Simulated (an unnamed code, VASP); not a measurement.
# Cross-check of Si3N4 between VASP and the unnamed code, part 2 of 2

Aim: how closely do two programs agree when they are given the same cell, functional and k mesh? The cell is taken from a series of runs on this material, whose earlier steps may have relaxed, scaled, displaced or heated it; both programs get it as it stands.

VASP 6.6.1 and the unnamed code.

So far: Starting point; the unnamed code: G0W0 gap, PBE.

## Step 3: VASP: G0W0 gap, PBE

Level of this step: G0W0 on PBE; plane waves and PAW (Si_GW, N_GW) (VASP).

The same cell, functional and mesh now go to VASP, with its own data sets.

Lines of VASP's logs that name or quote its potential files are left out.

The run reads the wave functions of an earlier VASP run, which isn't shown here.

INCAR reads:

```
SYSTEM = Si3N4
PREC = Accurate
ENCUT = 450
ISMEAR = 0
SIGMA = 0.01
LREAL = .FALSE.
GGA = PE
NBANDS = 579
ALGO = EVGW0
NELMGW = 1
ENCUTGW = 140
NOMEGA = 64
PRECFOCK = Fast
NBANDSGW = 40
LWAVE = .FALSE.
LCHARG = .FALSE.
```

POSCAR reads:

```
Si3N4
1.0
    7.5283560000      0.0000000000      0.0000000000
   -3.7641780000      6.5197475447      0.0000000000
    0.0000000000      0.0000000000      2.9063000000
Si N
6 8
Direct
    0.7662253582      0.1720642639      0.2500000000
    0.5941610943      0.7662253582      0.7500000000
    0.8279357361      0.5941610943      0.2500000000
    0.2337746418      0.8279357361      0.7500000000
    0.4058389057      0.2337746418      0.2500000000
    0.1720642639      0.4058389057      0.7500000000
    0.0289253982      0.3293550389      0.2500000000
    0.6995703593      0.0289253982      0.7500000000
    0.6706449611      0.6995703593      0.2500000000
    0.9710746018      0.6706449611      0.7500000000
    0.3004296407      0.9710746018      0.2500000000
    0.3293550389      0.3004296407      0.7500000000
    0.6666666667      0.3333333333      0.2500000000
    0.3333333333      0.6666666667      0.7500000000
```

KPOINTS reads:

```
Automatic mesh
0
Gamma
3 3 4
0 0 0
```

PAW data sets: Si_GW and N_GW (PBE family, release 64).

Run with:

```console
> export OMP_NUM_THREADS=3
> mpirun -np 1 vasp_std
```

Numbers of over 12 decimals in the logs are rounded to 6 here.

What it wrote:

```text
[banner, memory and clock lines left out]
running    1 mpi-ranks, on    1 nodes
 distrk:  each k-point on    1 cores,    1 groups
 distr:  one band on    1 cores,    1 groups
 Offloading initialized ...    1 GPUs detected
 POSCAR found type information on POSCAR SiN
 POSCAR found :  2 types and      14 ions
|                                                                             |
|           W    W    AA    RRRRR   N    N  II  N    N   GGGG   !!!           |
|           W    W   A  A   R    R  NN   N  II  NN   N  G    G  !!!           |
|           W    W  A    A  R    R  N N  N  II  N N  N  G       !!!           |
|           W WW W  AAAAAA  RRRRR   N  N N  II  N  N N  G  GGG   !            |
|           WW  WW  A    A  R   R   N   NN  II  N   NN  G    G                |
|           W    W  A    A  R    R  N    N  II  N    N   GGGG   !!!           |
|                                                                             |
|     The default for ENCUTGWSOFT is different in this version of VASP.       |
|     please manually set ENCUTGWSOFT =140 in the INCAR file.                 |
|                                                                             |

 LDA part: xc-table for (Slater+PW92), standard interpolation
 found WAVECAR, reading the header
 POSCAR, INCAR and KPOINTS ok, starting setup
 FFT: planning ... GRIDC
 FFT: planning ... GRID_SOFT
 FFT: planning ... GRID
 reading WAVECAR
 the WAVECAR file was read successfully
 initial charge from wavefunction

 The Fermi energy was updated, please check that it is located mid-gap
 values below the HOMO (VB) or above the LUMO (CB) will cause erroneous energies
 E-fermi :   8.7639

 calculate exact exchange contribution
 the WAVEDER file was read successfully
energies w=
    0.000    0.000    0.631    0.000    1.261    0.000    1.888    0.000
    2.511    0.000    3.129    0.000    3.740    0.000    4.345    0.000
    4.941    0.000    5.530    0.000    6.110    0.000    6.683    0.000
    7.248    0.000    7.805    0.000    8.355    0.000    8.898    0.000
    9.436    0.000    9.969    0.000   10.499    0.000   11.025    0.000
   11.549    0.000   12.072    0.000   12.596    0.000   13.121    0.000
   13.649    0.000   14.182    0.000   14.719    0.000   15.265    0.000
   15.819    0.000   16.383    0.000   16.960    0.000   17.553    0.000
   18.162    0.000   18.791    0.000   19.442    0.000   20.120    0.000
   20.827    0.000   21.567    0.000   22.346    0.000   23.169    0.000
   24.042    0.000   24.972    0.000   25.968    0.000   27.040    0.000
   28.200    0.000   29.463    0.000   30.845    0.000   32.369    0.000
   34.060    0.000   35.952    0.000   38.086    0.000   40.515    0.000
   43.309    0.000   46.560    0.000   50.393    0.000   54.982    0.000
   60.577    0.000   67.547    0.000   76.467    0.000   88.275    0.000
  104.624    0.000  128.718    0.000  167.683    0.000  241.233    0.000
 responsefunction array rank=     558
 LDA part: xc-table for (Slater+PW92), standard interpolation

 allocating  64 responsefunctions rank=   558
 shmem allocating  64 responsefunctions rank=   558
 response function shared by NCSHMEM nodes    1
 Doing            64  frequencies on each core in blocks of            64
NQ=   1    0.0000    0.0000    0.0000,
|.........|.........|.........|.........|.........|.........|.........|.........
 performed       1677000 updates of chi_q(r,r)
 total number of BLAS operations       3898.02 Gflops
NQ=   2    0.3333    0.0000    0.0000,
|.........|.........|.........|.........|.........|.........|.........|.........
 performed       4326000 updates of chi_q(r,r)
 total number of BLAS operations       9988.44 Gflops
NQ=   3    0.3333    0.3333    0.0000,
|.........|.........|.........|.........|.........|.........|.........|.........
 performed       6327000 updates of chi_q(r,r)
 total number of BLAS operations      14605.59 Gflops
NQ=   4    0.0000    0.0000    0.2500,
|.........|.........|.........|.........|.........|.........|.........|.........
 performed       8328000 updates of chi_q(r,r)
 total number of BLAS operations      19378.80 Gflops
NQ=   5    0.3333    0.0000    0.2500,
|.........|.........|.........|.........|.........|.........|.........|.........
 performed      11255000 updates of chi_q(r,r)
 total number of BLAS operations      26082.90 Gflops
NQ=   6    0.3333    0.3333    0.2500,
|.........|.........|.........|.........|.........|.........|.........|.........
 performed      13441000 updates of chi_q(r,r)
 total number of BLAS operations      30959.81 Gflops
NQ=   7    0.0000    0.0000    0.5000,
|.........|.........|.........|.........|.........|.........|.........|.........
 performed      15118000 updates of chi_q(r,r)
 total number of BLAS operations      35137.49 Gflops
NQ=   8    0.3333    0.0000    0.5000,
|.........|.........|.........|.........|.........|.........|.........|.........
 performed      17767000 updates of chi_q(r,r)
 total number of BLAS operations      41411.06 Gflops
NQ=   9    0.3333    0.3333    0.5000,
|.........|.........|.........|.........|.........|.........|.........|.........
 performed      19768000 updates of chi_q(r,r)
 total number of BLAS operations      46079.95 Gflops
 resolving degeneracies of screened two electron integrals

 calculate QP shifts <psi_nk| G(iteration)W_0 |psi_nk>: iteration 1
 entering main loop
```

OUTCAR, selected parts (step 3):

```text
ion  position               nearest neighbor table
   1  0.766  0.172  0.250-  13 1.72   7 1.72   8 1.73   8 1.73   3 2.97   5 2.97   2 3.03   2 3.03
                             6 3.03   6 3.03
   2  0.594  0.766  0.750-  14 1.72   8 1.72   9 1.73   9 1.73   6 2.97   4 2.97   1 3.03   1 3.03
                             3 3.03   3 3.03
   3  0.828  0.594  0.250-  13 1.72   9 1.72  10 1.73  10 1.73   1 2.97   5 2.97   4 3.03   4 3.03
                             2 3.03   2 3.03
   4  0.234  0.828  0.750-  14 1.72  10 1.72  11 1.73  11 1.73   6 2.97   2 2.97   5 3.03   5 3.03
                             3 3.03   3 3.03
   5  0.406  0.234  0.250-  13 1.72  11 1.72  12 1.73  12 1.73   3 2.97   1 2.97   4 3.03   4 3.03
                             6 3.03   6 3.03
   6  0.172  0.406  0.750-  14 1.72  12 1.72   7 1.73   7 1.73   4 2.97   2 2.97   1 3.03   1 3.03
                             5 3.03   5 3.03
   7  0.029  0.329  0.250-   1 1.72   6 1.73   6 1.73
   8  0.700  0.029  0.750-   2 1.72   1 1.73   1 1.73
   9  0.671  0.700  0.250-   3 1.72   2 1.73   2 1.73
  10  0.971  0.671  0.750-   4 1.72   3 1.73   3 1.73
  11  0.300  0.971  0.250-   5 1.72   4 1.73   4 1.73
  12  0.329  0.300  0.750-   6 1.72   5 1.73   5 1.73
  13  0.667  0.333  0.250-   1 1.72   3 1.72   5 1.72
  14  0.333  0.667  0.750-   4 1.72   6 1.72   2 1.72

  LATTYP: Found a hexagonal cell.
 ALAT       =     7.5283560000
 C/A-ratio  =     0.3860470998

 Subroutine GETGRP returns: Found 12 space group operations
 (whereof  6 operations were pure point group operations)

The static configuration has the point symmetry S_6 .
 The point group associated with its full space group is C_6h.

 Found      9 irreducible k-points:

   k-points           NKPTS =      9   k-points in BZ     NKDIM =     36   number of bands    NBANDS=    579

   dimension x,y,z NGX =    54 NGY =   54 NGZ =   20
   dimension x,y,z NGXF=   108 NGYF=  108 NGZF=   40

   ENCUT  =  450.0 eV  33.07 Ry    5.75 a.u.  13.02 13.02  5.03*2*pi/ulx,y,z

   NELECT =      64.0000    total number of electrons

  energy-cutoff  :      450.00
  volume of cell :      142.65
      direct lattice vectors                 reciprocal lattice vectors
     7.528356000  0.000000000  0.000000000     0.132831125  0.076690086 -0.000000000
    -3.764178000  6.519747545  0.000000000     0.000000000  0.153380172  0.000000000
     0.000000000  0.000000000  2.906300000     0.000000000 -0.000000000  0.344080102

 k-points in reciprocal lattice and weights: Automatic mesh
   0.00000000  0.00000000  0.00000000       0.028
   0.33333333  0.00000000  0.00000000       0.167
   0.33333333  0.33333333  0.00000000       0.056
   0.00000000  0.00000000  0.25000000       0.056
   0.33333333  0.00000000  0.25000000       0.333
   0.33333333  0.33333333  0.25000000       0.111
   0.00000000  0.00000000  0.50000000       0.028
   0.33333333  0.00000000  0.50000000       0.167
   0.33333333  0.33333333  0.50000000       0.056

 E-fermi :   8.7639

 QP shifts <psi_nk| G(iteration)W_0 |psi_nk>: iteration 1
 for sc-GW calculations column KS-energies equals QP-energies in previous step
 and V_xc(KS)=  KS-energies - (<T + V_ion + V_H > + <T+V_H+V_ion>^1  + <V_x>^1)
 k-point   1 :       0.0000    0.0000    0.0000
  band No.  KS-energies  QP-energies   sigma(KS)   V_xc(KS)     V^pw_x(r,r')   Z            occupation Imag(sigma)
    ...
     29       5.3790       4.4052     -17.7912     -16.5608     -20.7533       0.7915       2.0000       0.0618
     30       6.1411       5.1610     -17.7714     -16.5247     -20.8397       0.7861       2.0000       0.0648
     31       6.3134       5.4086     -17.9855     -16.8388     -20.9371       0.7891       2.0000       0.0613
     32       6.4259       5.4769     -18.0505     -16.8487     -21.1187       0.7896       2.0000       0.0639
     33      10.9163      11.7207      -9.8556     -10.8249      -5.5075       0.8299       0.0000      -0.0633
     34      11.5019      12.1360     -10.4248     -11.1900      -6.3982       0.8287       0.0000      -0.0602
     35      11.5839      12.4853     -10.6959     -11.7915      -6.3376       0.8227       0.0000      -0.0642
     36      11.5839      12.4853     -10.6959     -11.7915      -6.3376       0.8227       0.0000      -0.0642
    ...

 k-point   2 :       0.3333    0.0000    0.0000
  band No.  KS-energies  QP-energies   sigma(KS)   V_xc(KS)     V^pw_x(r,r')   Z            occupation Imag(sigma)
    ...
     29       5.3091       4.3026     -17.3348     -16.0583     -20.2923       0.7884       2.0000       0.0633
     30       6.0339       5.1050     -17.8428     -16.6651     -20.8059       0.7888       2.0000       0.0620
     31       6.2365       5.2677     -17.8837     -16.6534     -20.9518       0.7875       2.0000       0.0644
     32       6.3932       5.4415     -18.0322     -16.8263     -21.1008       0.7892       2.0000       0.0640
     33      11.1766      12.0102     -10.0290     -11.0371      -5.6531       0.8269       0.0000      -0.0642
     34      11.4009      12.2467     -10.4661     -11.4912      -6.1574       0.8251       0.0000      -0.0631
     35      11.5870      12.4773     -10.5333     -11.6156      -6.1513       0.8226       0.0000      -0.0650
     36      11.8691      12.6452     -10.4199     -11.3610      -6.1435       0.8246       0.0000      -0.0640
    ...

 k-point   3 :       0.3333    0.3333    0.0000
  band No.  KS-energies  QP-energies   sigma(KS)   V_xc(KS)     V^pw_x(r,r')   Z            occupation Imag(sigma)
    ...
     29       5.5398       4.5539     -17.4797     -16.2279     -20.4721       0.7876       2.0000       0.0640
     30       5.5398       4.5539     -17.4797     -16.2279     -20.4721       0.7876       2.0000       0.0640
     31       6.3306       5.3732     -17.9838     -16.7691     -21.0525       0.7882       2.0000       0.0641
     32       6.3306       5.3732     -17.9838     -16.7691     -21.0525       0.7882       2.0000       0.0641
     33      11.3752      12.2604     -10.6311     -11.7065      -6.3474       0.8232       0.0000      -0.0630
     34      11.5011      12.3573     -10.2864     -11.3242      -5.8878       0.8251       0.0000      -0.0651
     35      11.5011      12.3573     -10.2864     -11.3242      -5.8878       0.8251       0.0000      -0.0651
     36      12.2603      13.1399     -10.5133     -11.5838      -6.0318       0.8216       0.0000      -0.0678
    ...

 k-point   4 :       0.0000    0.0000    0.2500
  band No.  KS-energies  QP-energies   sigma(KS)   V_xc(KS)     V^pw_x(r,r')   Z            occupation Imag(sigma)
    ...
     29       5.0767       4.0125     -17.3330     -15.9811     -20.4358       0.7872       2.0000       0.0678
     30       5.3428       4.3491     -17.7013     -16.4419     -20.7184       0.7890       2.0000       0.0637
     31       5.3428       4.3491     -17.7013     -16.4419     -20.7184       0.7890       2.0000       0.0637
     32       6.6114       5.7330     -18.1695     -17.0577     -21.1110       0.7901       2.0000       0.0604
     33      12.5421      13.3778     -10.4957     -11.5123      -6.0237       0.8221       0.0000      -0.0678
     34      12.5421      13.3778     -10.4957     -11.5123      -6.0237       0.8221       0.0000      -0.0678
     35      13.2819      13.7572      -9.1577      -9.7292      -5.1264       0.8318       0.0000      -0.0649
     36      13.5190      14.4811     -11.3069     -12.4884      -6.8109       0.8143       0.0000      -0.0716
    ...

[... 4 further parts left out ...]
```

## Step 4: Comparison

Known differences besides the potentials themselves: fixed occupations in the unnamed code, narrow Gaussian smearing in VASP; the cutoff is 420 eV in the unnamed code and 450 eV in VASP; VASP leaves aspherical gradient terms in its spheres out (LASPH is not set), the unnamed code keeps them; the unnamed code integrates over frequency by contour deformation, VASP on a grid of NOMEGA points; the unnamed code's G0W0 levels solve the quasiparticle equation, VASP's are linearised. Total energies have different zeros and are not compared.

The two programs side by side:

| quantity | unnamed code | VASP | difference |
| --- | --- | --- | --- |
| G0W0 gap on the mesh (eV) | 6.04 | 5.99 | +0.06 |
| Kohn-Sham gap under it (eV) | 4.32 | 4.30 | +0.01 |

## Step 5: Summary of results

```
difference in G0W0 gap on the mesh (G0W0 gap, PBE) : 0.057 eV
```

In words: The difference in G0W0 gap on the mesh is 0.057 eV (G0W0 gap, PBE). How closely two codes agree says nothing of how well the functional describes the real material.

[Lines on the potential files, build, host, timing and source positions are cut from VASP's logs without a mark.]

[Logs are printed without paths, hosts, clocks, repeated set-up lines and the standing remarks that a program may print on its own settings, such as how far it seeks lower states.]

[Hosts, paths, dates, database ids (printed as entryN), source tags and the programs' standing remarks are cut or masked in the printed files.]

[VASP runs that did not converge can be left out without a line of their own.]
